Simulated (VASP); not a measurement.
# NiI2: how numerical settings change the zone-centre modes

How far do the zone-centre frequencies of NiI2 depend on the numerical settings? The starting structure is a cell with measured lattice constants from the literature and the atomic positions of a computed structure of the Materials Project.

Calculated with VASP 6.6.1; Kohn-Sham DFT with plane waves and PAW; LDA+U (Ni d 6.2 eV).

## 1. Set-up

It takes space group R-3m (No. 166, trigonal). Conventional cell: a = 3.928 Å, b = 3.928 Å, c = 19.808 Å, α = 90.00°, β = 90.00°, γ = 120.00°. I has 3 Ni at 2.69 Å nearest. Ni has 6 I at 2.69 Å nearest. Farther neighbours and most contacts between anions are not listed.

## 2. Reference modes

The cell comes from a relaxation at this level, not shown (82.20 Å³).

INCAR reads:

```
SYSTEM = NiI2
PREC = Accurate
ENCUT = 450
EDIFF = 1E-08
NELM = 100
ISMEAR = 0
SIGMA = 0.03
LREAL = .FALSE.
ALGO = Normal
GGA = CA
NBANDS = 20
ISPIN = 2
MAGMOM = 0 0 1
LDAU = .TRUE.
LDAUTYPE = 2
LDAUL = -1 2
LDAUU = 0 6.2
LDAUJ = 0 0
LDAUPRINT = 1
LASPH = .TRUE.
LMAXMIX = 4
LORBIT = 11
LWAVE = .FALSE.
LCHARG = .FALSE.
KPAR = 8
IBRION = 6
NFREE = 2
POTIM = 0.015
NSW = 1
ISIF = 2
```

POSCAR reads:

```
NiI2
1.0
   -3.8331967669      0.0000000000      0.0000000000
    1.9165983834     -3.3196457779      0.0000000000
    1.9165983834      1.1065485926      6.4595603370
I Ni
2 1
Direct
    0.4887815199      0.7443907600      0.2331722798
    0.5112184801      0.2556092400      0.7668277202
    0.0000000000      0.0000000000      0.0000000000
```

KPOINTS reads:

```
Automatic mesh
0
Gamma
10 10 10
0 0 0
```

The projector-augmented-wave data sets are I and Ni (LDA family, release 64).

On the command line:

```console
$ mpirun -np 8 vasp_std
```

Log:

```text
[banner, memory and clock lines left out]
running    8 mpi-ranks, on    1 nodes
 distrk:  each k-point on    1 cores,    8 groups
 distr:  one band on    1 cores,    1 groups

 POSCAR found type information on POSCAR I Ni
 POSCAR found :  2 types and       3 ions
|                                                                             |
|           W    W    AA    RRRRR   N    N  II  N    N   GGGG   !!!           |
|           W    W   A  A   R    R  NN   N  II  NN   N  G    G  !!!           |
|           W    W  A    A  R    R  N N  N  II  N N  N  G       !!!           |
|           W WW W  AAAAAA  RRRRR   N  N N  II  N  N N  G  GGG   !            |
|           WW  WW  A    A  R   R   N   NN  II  N   NN  G    G                |
|           W    W  A    A  R    R  N    N  II  N    N   GGGG   !!!           |
|                                                                             |
|     For optimal performance we recommend to set                             |
|       NCORE = 2 up to number-of-cores-per-socket                            |
|     NCORE specifies how many cores store one orbital (NPAR=cpu/NCORE).      |
|     This setting can greatly improve the performance of VASP for DFT.       |
|     The default, NCORE=1 might be grossly inefficient on modern             |
|     multi-core architectures or massively parallel machines. Do your        |
|     Unfortunately you need to use the default for GW and RPA                |
|     calculations (for HF NCORE is supported but not extensively tested      |
|     yet).                                                                   |
|                                                                             |

 LDA part: xc-table for (Slater(with rela. corr.)+CA(PZ))
 , standard interpolation
 POSCAR, INCAR and KPOINTS ok, starting setup
 FFT: planning ... GRIDC
 FFT: planning ... GRID_SOFT
 FFT: planning ... GRID
 WAVECAR not read
 entering main loop
       N       E                     dE             d eps       ncg     rms          rms(c)
DAV:   1     0.138916460170E+03    0.13892E+03   -0.89090E+03  9280   0.954E+02
DAV:   2     0.446993973089E+01   -0.13445E+03   -0.12902E+03 10064   0.219E+02
DAV:   3    -0.697759103982E+01   -0.11448E+02   -0.11263E+02 11188   0.758E+01
DAV:   4    -0.726699393130E+01   -0.28940E+00   -0.28904E+00 12560   0.117E+01
DAV:   5    -0.727129101319E+01   -0.42971E-02   -0.42969E-02 11396   0.136E+00    0.977E+00
DAV:   6    -0.795864460609E+01   -0.68735E+00   -0.25396E+00 11408   0.292E+01    0.681E+00
DAV:   7    -0.816481228518E+01   -0.20617E+00   -0.10813E+00 11328   0.260E+01    0.512E+00
DAV:   8    -0.825423725279E+01   -0.89425E-01   -0.35910E-01 10356   0.809E+00    0.239E+00
DAV:   9    -0.828306241462E+01   -0.28825E-01   -0.62059E-02 12784   0.194E+00    0.126E+00
DAV:  10    -0.829064300494E+01   -0.75806E-02   -0.22868E-02 11652   0.439E+00    0.255E-01
DAV:  11    -0.829217145191E+01   -0.15284E-02   -0.72217E-03 11376   0.859E-01    0.147E-01
DAV:  12    -0.829246277257E+01   -0.29132E-03   -0.20757E-03 11940   0.458E-01    0.131E-01
DAV:  13    -0.829251004158E+01   -0.47269E-04   -0.34984E-04 11636   0.494E-01    0.449E-02
DAV:  14    -0.829255692199E+01   -0.46880E-04   -0.11356E-04 13436   0.153E-01    0.186E-02
DAV:  15    -0.829256652588E+01   -0.96039E-05   -0.31923E-05 12184   0.502E-02    0.981E-03
DAV:  16    -0.829256935517E+01   -0.28293E-05   -0.38207E-06 12824   0.371E-02    0.661E-03
DAV:  17    -0.829257080516E+01   -0.14500E-05   -0.24816E-06 13344   0.204E-02    0.517E-03
DAV:  18    -0.829257120232E+01   -0.39716E-06   -0.73675E-07 12552   0.168E-02    0.302E-03
DAV:  19    -0.829257153148E+01   -0.32916E-06   -0.44318E-07 12708   0.115E-02    0.151E-03
DAV:  20    -0.829257162134E+01   -0.89860E-07   -0.37086E-07 12824   0.856E-03    0.950E-04
DAV:  21    -0.829257162780E+01   -0.64549E-08   -0.45650E-08  8920   0.320E-03
   1 F= -.82925716E+01 E0= -.82925716E+01  d E =-.570118E-14  mag=     2.0000
[... from here on, the cycles between the ionic steps are left out ...]
   2 F= -.82922871E+01 E0= -.82922871E+01  d E =-.685086E-14  mag=     2.0000
   3 F= -.82922869E+01 E0= -.82922869E+01  d E =-.685043E-14  mag=     2.0000
   4 F= -.82919593E+01 E0= -.82919593E+01  d E =-.108685E-14  mag=     2.0000
   5 F= -.82919650E+01 E0= -.82919650E+01  d E =-.371809E-13  mag=     2.0000
   6 F= -.82920387E+01 E0= -.82920387E+01  d E =-.583472E-14  mag=     2.0000
   7 F= -.82920387E+01 E0= -.82920387E+01  d E =-.583539E-14  mag=     2.0000
   8 F= -.82918602E+01 E0= -.82918602E+01  d E =-.822634E-14  mag=     2.0000
 Finite differences progress:
  Degree of freedom:   4/  4
  Displacement:        1/  2
  Total:               7/  8
 bond charge predicted
       N       E                     dE             d eps       ncg     rms          rms(c)
DAV:   1    -0.828232592954E+01    0.95342E-02   -0.43409E+00  9544   0.116E+01    0.102E+00
DAV:   2    -0.829026680774E+01   -0.79409E-02   -0.31506E-02 10872   0.137E+00    0.523E-01
DAV:   3    -0.829184566347E+01   -0.15789E-02   -0.12617E-03 10892   0.339E-01    0.195E-01
DAV:   4    -0.829184450862E+01    0.11549E-05   -0.19379E-04 11296   0.200E-01    0.101E-01
DAV:   5    -0.829185889872E+01   -0.14390E-04   -0.79396E-05 11228   0.766E-02    0.350E-02
DAV:   6    -0.829186019876E+01   -0.13000E-05   -0.16678E-05 11432   0.731E-02    0.124E-02
DAV:   7    -0.829186026654E+01   -0.67784E-07   -0.53871E-06 10576   0.499E-02    0.796E-03
DAV:   8    -0.829186018737E+01    0.79170E-07   -0.71047E-07 11096   0.587E-03    0.474E-03
DAV:   9    -0.829186017816E+01    0.92109E-08   -0.32101E-07 11516   0.699E-03    0.119E-03
DAV:  10    -0.829186017408E+01    0.40816E-08   -0.78625E-08 10760   0.382E-03
   9 F= -.82918602E+01 E0= -.82918602E+01  d E =-.821952E-14  mag=     2.0000
 Finite differences progress:
  Degree of freedom:   4/  4
  Displacement:        2/  2
  Total:               8/  8
```

Elapsed: 8.8 min, on 8 MPI ranks of Intel Xeon Platinum 8259CL at 2.50GHz (Skylake/Cascade Lake), shared host; peak memory 13 GiB.

The logs omit lines about the potential files and the build; timing stands in the text.

From OUTCAR (step 2):

```text
ion  position               nearest neighbor table
   1  0.489  0.744  0.233-   3 2.68   3 2.68   3 2.68
   2  0.511  0.256  0.767-   3 2.68   3 2.68   3 2.68
   3  0.000  0.000  0.000-   1 2.68   2 2.68   2 2.68   1 2.68   2 2.68   1 2.68

  LATTYP: Found a trigonal (rhomboedric) cell.
 ALAT       =     6.8281563323
 COS(alpha) =     0.8424257245

 Subroutine GETGRP returns: Found 12 space group operations
 (whereof 12 operations were pure point group operations)

The static configuration has the point symmetry D_3d.

 Found    116 irreducible k-points:

   k-points           NKPTS =    116   k-points in BZ     NKDIM =    116   number of bands    NBANDS=     20

   dimension x,y,z NGX =    28 NGY =   28 NGZ =   48
   dimension x,y,z NGXF=    56 NGYF=   56 NGZF=   96

   ENCUT  =  450.0 eV  33.07 Ry    5.75 a.u.   6.63  6.63 11.81*2*pi/ulx,y,z

   NELECT =      24.0000    total number of electrons

 k-points in reciprocal lattice and weights: Automatic mesh
   0.00000000  0.00000000  0.00000000       0.001
   0.10000000 -0.00000000 -0.00000000       0.006
   0.20000000 -0.00000000 -0.00000000       0.006
   0.30000000 -0.00000000 -0.00000000       0.006
   0.40000000  0.00000000  0.00000000       0.006
   0.50000000 -0.00000000  0.00000000       0.003
   0.00000000  0.10000000  0.00000000       0.006
   0.10000000  0.10000000 -0.00000000       0.012
   0.20000000  0.10000000 -0.00000000       0.012
[...]
0.10000000  0.10000000  0.40000000       0.006
   0.00000000  0.00000000  0.50000000       0.001

atom =   3  type =  2  l = 2

 onsite density matrix

spin component  1

  0.9770 -0.0000 -0.0000  0.0171 -0.0000
 -0.0000  0.9899 -0.0000  0.0000  0.0171
 -0.0000 -0.0000  0.9660 -0.0000  0.0000
  0.0171  0.0000 -0.0000  0.9899 -0.0000
 -0.0000  0.0171  0.0000 -0.0000  0.9770

spin component  2

  0.7492 -0.0000 -0.0000 -0.3084  0.0000
 -0.0000  0.5078 -0.0000  0.0000 -0.3084
 -0.0000 -0.0000  0.9604 -0.0000  0.0000
 -0.3084  0.0000 -0.0000  0.5078 -0.0000
  0.0000 -0.3084  0.0000 -0.0000  0.7492

 occupancies and eigenvectors

  o =  0.2973  v =  0.0000  0.0000  0.0000  0.0000  0.0000  0.5636 -0.0163  0.0000  0.8258 -0.0112      0.0000  0.0000  0.0000  0.0000  0.0000  0.0000  0.0000  0.0000  0.0000  0.0000
  o =  0.2973  v =  0.0000  0.0000  0.0000  0.0000  0.0000 -0.0112 -0.8258  0.0000 -0.0163 -0.5636      0.0000  0.0000  0.0000  0.0000  0.0000  0.0000  0.0000  0.0000  0.0000  0.0000
  o =  0.9597  v =  0.0000  0.0000  0.0000  0.0000  0.0000  0.6033  0.3850  0.0000 -0.4117 -0.5641      0.0000  0.0000  0.0000  0.0000  0.0000  0.0000  0.0000  0.0000  0.0000  0.0000
  o =  0.9597  v =  0.0000  0.0000  0.0000  0.0000  0.0000  0.5641 -0.4117 -0.0000 -0.3850  0.6033      0.0000  0.0000  0.0000  0.0000  0.0000  0.0000  0.0000  0.0000  0.0000  0.0000
  o =  0.9604  v =  0.0000  0.0000  0.0000  0.0000  0.0000 -0.0000 -0.0000  1.0000  0.0000  0.0000      0.0000  0.0000  0.0000  0.0000  0.0000  0.0000  0.0000  0.0000  0.0000  0.0000
  o =  0.9652  v = -0.6022 -0.3874 -0.0000  0.4163  0.5604  0.0000  0.0000  0.0000  0.0000  0.0000      0.0000  0.0000  0.0000  0.0000  0.0000  0.0000  0.0000  0.0000  0.0000  0.0000
  o =  0.9652  v =  0.5604 -0.4163 -0.0000 -0.3874  0.6022  0.0000  0.0000  0.0000  0.0000  0.0000      0.0000  0.0000  0.0000  0.0000  0.0000  0.0000  0.0000  0.0000  0.0000  0.0000
  o =  0.9660  v =  0.0000  0.0000 -1.0000 -0.0000 -0.0000  0.0000  0.0000  0.0000  0.0000  0.0000      0.0000  0.0000  0.0000  0.0000  0.0000  0.0000  0.0000  0.0000  0.0000  0.0000
  o =  1.0017  v = -0.5686  0.0131  0.0000 -0.8225  0.0090  0.0000  0.0000  0.0000  0.0000  0.0000      0.0000  0.0000  0.0000  0.0000  0.0000  0.0000  0.0000  0.0000  0.0000  0.0000
  o =  1.0017  v =  0.0090  0.8225  0.0000  0.0131  0.5686  0.0000  0.0000  0.0000  0.0000  0.0000      0.0000  0.0000  0.0000  0.0000  0.0000  0.0000  0.0000  0.0000  0.0000  0.0000

 average (electrostatic) potential at core
       1 -91.0531       2 -91.0900       3 -86.2430

 E-fermi :   5.2535

 spin component 1
 k-point     1 :       0.0000    0.0000    0.0000
  band No.  band energies     occupation
    ...
      9       4.7095      1.00000
     10       4.7425      1.00000
     11       4.7425      1.00000
     12       4.9358      1.00000
     13       4.9358      1.00000
     14       9.1821      0.00000
     15       9.6617      0.00000
     16      11.5243      0.00000
     17      11.5243      0.00000
     18      12.9485      0.00000
    ...

 k-point     2 :       0.1000   -0.0000   -0.0000
  band No.  band energies     occupation
    ...
      9       3.9805      1.00000
     10       4.4247      1.00000
     11       4.4444      1.00000
     12       4.7380      1.00000
     13       4.9961      1.00000
     14       9.7390      0.00000
     15      10.1825      0.00000
     16      11.0631      0.00000
     17      11.8800      0.00000
     18      13.0245      0.00000
    ...

 k-point     3 :       0.2000   -0.0000   -0.0000
  band No.  band energies     occupation
    ...
      9       2.6536      1.00000
     10       3.4155      1.00000
     11       3.9085      1.00000
     12       4.7397      1.00000
     13       4.9737      1.00000
     14       9.5112      0.00000
     15      10.4950      0.00000
     16      11.7858      0.00000
     17      12.5746      0.00000
     18      13.0378      0.00000
    ...

 k-point     4 :       0.3000   -0.0000   -0.0000
  band No.  band energies     occupation
    ...
      9       1.5728      1.00000
     10       2.6650      1.00000
     11       3.3698      1.00000
     12       4.7590      1.00000
     13       4.9077      1.00000
     14       8.6473      0.00000
     15      10.2505      0.00000
     16      11.5229      0.00000
     17      12.5034      0.00000
     18      12.5555      0.00000
    ...

 k-point     5 :       0.4000    0.0000    0.0000
  band No.  band energies     occupation
    ...
      9       0.8885      1.00000
     10       2.7001      1.00000
     11       2.9778      1.00000
     12       4.7806      1.00000
     13       4.8530      1.00000
     14       7.8959      0.00000
     15       9.9514      0.00000
     16      10.4915      0.00000
     17      11.9389      0.00000
     18      12.2198      0.00000
    ...

 k-point     6 :       0.5000   -0.0000    0.0000
  band No.  band energies     occupation
    ...
      9       0.6798      1.00000
     10       2.8335      1.00000
     11       2.8852      1.00000
     12       4.7895      1.00000
     13       4.8328      1.00000
     14       7.5445      0.00000
     15       9.8696      0.00000
     16      10.0740      0.00000
     17      11.7444      0.00000
     18      12.0805      0.00000
    ...

  Total        0.0020230      0.0020230     -0.0064577      0.0000000      0.0000000      0.0000000
  in kB        0.0394326      0.0394326     -0.1258738      0.0000000      0.0000000      0.0000000
  external PRESSURE =      -0.0156695 kB  Pullay stress =       0.0000000 kB

  energy-cutoff  :      450.00
  volume of cell :       82.20
      direct lattice vectors                 reciprocal lattice vectors
    -3.833196767  0.000000000  0.000000000    -0.260878859 -0.150618480  0.103206199
     1.916598383 -3.319645778  0.000000000     0.000000000 -0.301236959  0.051603099
     1.916598383  1.106548593  6.459560337     0.000000000  0.000000000  0.154809298

 POSITION                                       TOTAL-FORCE (eV/Angst)
 -----------------------------------------------------------------------------------
     -0.00000     -2.21310      1.50619         0.000000      0.000000     -0.047270
     -0.00000      0.00000      4.95337         0.000000      0.000000     -0.047513
     -0.00000      0.00000     -0.01500        -0.000000     -0.000000      0.094783
 -----------------------------------------------------------------------------------
    total drift:                               -0.000013     -0.000009      0.000127

  FREE ENERGIE OF THE ION-ELECTRON SYSTEM (eV)
  ---------------------------------------------------
  free  energy   TOTEN  =        -8.2918601741 eV

  energy  without entropy=       -8.2918601741  energy(sigma->0) =       -8.29186017

 Eigenvectors and eigenvalues of the dynamical matrix
 ----------------------------------------------------

   1 f  =    5.691425 THz    35.760277 2PiTHz  189.845496 cm-1    23.537831 meV
             X         Y         Z           dx          dy          dz
     -0.000000 -2.213097  1.506190     0.000000    0.000000   -0.306308
     -0.000000  0.000000  4.953370     0.000000    0.000000   -0.306308
      0.000000  0.000000  0.000000    -0.000000   -0.000000    0.901305

   2 f  =    4.929344 THz    30.971982 2PiTHz  164.425221 cm-1    20.386120 meV
             X         Y         Z           dx          dy          dz
     -0.000000 -2.213097  1.506190    -0.104116   -0.288399   -0.000000
     -0.000000  0.000000  4.953370    -0.104116   -0.288399   -0.000000
      0.000000  0.000000  0.000000     0.305979    0.847554    0.000000

   3 f  =    4.929344 THz    30.971982 2PiTHz  164.425221 cm-1    20.386120 meV
             X         Y         Z           dx          dy          dz
     -0.000000 -2.213097  1.506190    -0.288399    0.104116   -0.000000
     -0.000000  0.000000  4.953370    -0.288399    0.104116   -0.000000
      0.000000  0.000000  0.000000     0.847554   -0.305979    0.000000

   4 f  =    3.845653 THz    24.162950 2PiTHz  128.277176 cm-1    15.904336 meV
             X         Y         Z           dx          dy          dz
     -0.000000 -2.213097  1.506190    -0.000000   -0.000000    0.707107
     -0.000000  0.000000  4.953370     0.000000    0.000000   -0.707107
      0.000000  0.000000  0.000000     0.000000   -0.000000   -0.000000

   5 f  =    2.274019 THz    14.288080 2PiTHz   75.853093 cm-1     9.404581 meV
             X         Y         Z           dx          dy          dz
     -0.000000 -2.213097  1.506190    -0.240111   -0.665091   -0.000000
     -0.000000  0.000000  4.953370     0.240111    0.665091    0.000000
      0.000000  0.000000  0.000000    -0.000000    0.000000   -0.000000

   6 f  =    2.274019 THz    14.288080 2PiTHz   75.853093 cm-1     9.404581 meV
             X         Y         Z           dx          dy          dz
     -0.000000 -2.213097  1.506190     0.665091   -0.240111    0.000000
     -0.000000  0.000000  4.953370    -0.665091    0.240111   -0.000000
      0.000000  0.000000  0.000000     0.000000    0.000000   -0.000000

   7 f/i=    0.001163 THz     0.007308 2PiTHz    0.038794 cm-1     0.004810 meV
             X         Y         Z           dx          dy          dz
     -0.000000 -2.213097  1.506190    -0.000000    0.000000   -0.637319
     -0.000000  0.000000  4.953370    -0.000000    0.000000   -0.637319
      0.000000  0.000000  0.000000    -0.000000    0.000000   -0.433185

   8 f/i=    0.001385 THz     0.008703 2PiTHz    0.046204 cm-1     0.005729 meV
             X         Y         Z           dx          dy          dz
     -0.000000 -2.213097  1.506190    -0.025004    0.636679    0.000000
     -0.000000  0.000000  4.953370    -0.025004    0.636679    0.000000
      0.000000  0.000000  0.000000    -0.017016    0.433289    0.000000

   9 f/i=    0.001385 THz     0.008703 2PiTHz    0.046204 cm-1     0.005729 meV
             X         Y         Z           dx          dy          dz
     -0.000000 -2.213097  1.506190    -0.636679   -0.025004   -0.000000
     -0.000000  0.000000  4.953370    -0.636679   -0.025004   -0.000000
      0.000000  0.000000  0.000000    -0.433289   -0.017016   -0.000000

 ELASTIC MODULI CONTR FROM IONIC RELAXATION (kBar)
 Direction    XX          YY          ZZ          XY          YZ          ZX
 --------------------------------------------------------------------------------
 XX         -77.2683    -68.6625   -181.8568     -0.0000    -28.2129      0.0000
 YY         -68.6625    -77.2683   -181.8568     -0.0000     28.2129      0.0000
 ZZ        -181.8568   -181.8568   -453.2548     -0.0000      0.0000      0.0000
 XY          -0.0000     -0.0000     -0.0000     -4.3029      0.0000    -28.2107
 YZ         -28.2129     28.2129      0.0000      0.0000   -184.9849     -0.0000
 ZX           0.0000      0.0000      0.0000    -28.2107     -0.0000   -184.9561
 --------------------------------------------------------------------------------

 total charge
# of ion       s       p       d       tot
------------------------------------------
    1        1.517   2.775   0.030   4.322
    2        1.517   2.775   0.030   4.322
    3        0.366   0.379   8.349   9.094
--------------------------------------------------
tot          3.401   5.929   8.409  17.739

 magnetization (x)
# of ion       s       p       d       tot
------------------------------------------
    1        0.010   0.176   0.002   0.187
    2        0.010   0.176   0.002   0.187
    3        0.003   0.003   1.425   1.431
--------------------------------------------------
tot          0.022   0.355   1.428   1.806

[... 6 further parts left out ...]
```

The last energy, forces, stress and levels in OUTCAR belong to the last displaced cell, not to the cell of POSCAR.

Reference: the zone-centre modes are A2u 189.8, Eu 164.4, A1g 128.3, Eg 75.9 cm⁻¹.

(Part 1 of 2 ends here.)

[Lines on the potential files, build, host, timing and source positions are cut from VASP's logs without a mark.]

[Logs are printed without paths, hosts, clocks, repeated set-up lines and the standing remarks that a program may print on its own settings, such as how far it seeks lower states.]

[Hosts, paths, dates, database ids (printed as entryN), source tags and the programs' standing remarks are cut or masked in the printed files.]
